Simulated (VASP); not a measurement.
A run of VASP 6.6.1:

The input INCAR:

```
GGA = PS
PREC = Accurate
ENCUT = 270
EDIFF = 1E-5
ALGO = Normal
LREAL = False
LASPH = True
ISMEAR = 1
SIGMA = 0.15
ISYM = 0
LWAVE = False
LCHARG = False
IBRION = 0
SMASS = -2
POTIM = 1
NSW = 9
NELMIN = 4
KPAR = 2
```

KPOINTS

```
Automatic mesh
0
Gamma
  7 7 7
  0 0 0
```

Contents of POSCAR:

```
MgAu
1.0
    3.2590000000      0.0000000000      0.0000000000
    0.0000000000      3.2590000000      0.0000000000
    0.0000000000      0.0000000000      3.2590000000
Au Mg
1 1
Direct
   -0.0107853844      0.0000000000      0.0000000000
    0.5874042443      0.5000000000      0.5000000000

    0.0087873919   0.0000000000   0.0000000000
   -0.0712126081   0.0000000000   0.0000000000
```

Potentials or basis: VASP PAW PBE potentials, release 64 (Au, Mg).

The run is started by

```console
$ cat potpaw_PBE.64/Au/POTCAR potpaw_PBE.64/Mg/POTCAR > POTCAR
$ mpirun -np 2 vasp_std > vasp.out
```

Hardware: 2 MPI ranks on Intel(R) Xeon(R) Platinum 8375C CPU @ 2.90GHz (Ice Lake), with other jobs on the host.

Question: How long does it take, and how much memory?

Answer: Run time: 24 s on 2 MPI ranks on Intel(R) Xeon(R) Platinum 8375C CPU @ 2.90GHz (Ice Lake) (shared host), peak memory 0.16 GiB a rank. Counts: scf iterations 42, k points 172, ion steps 9.
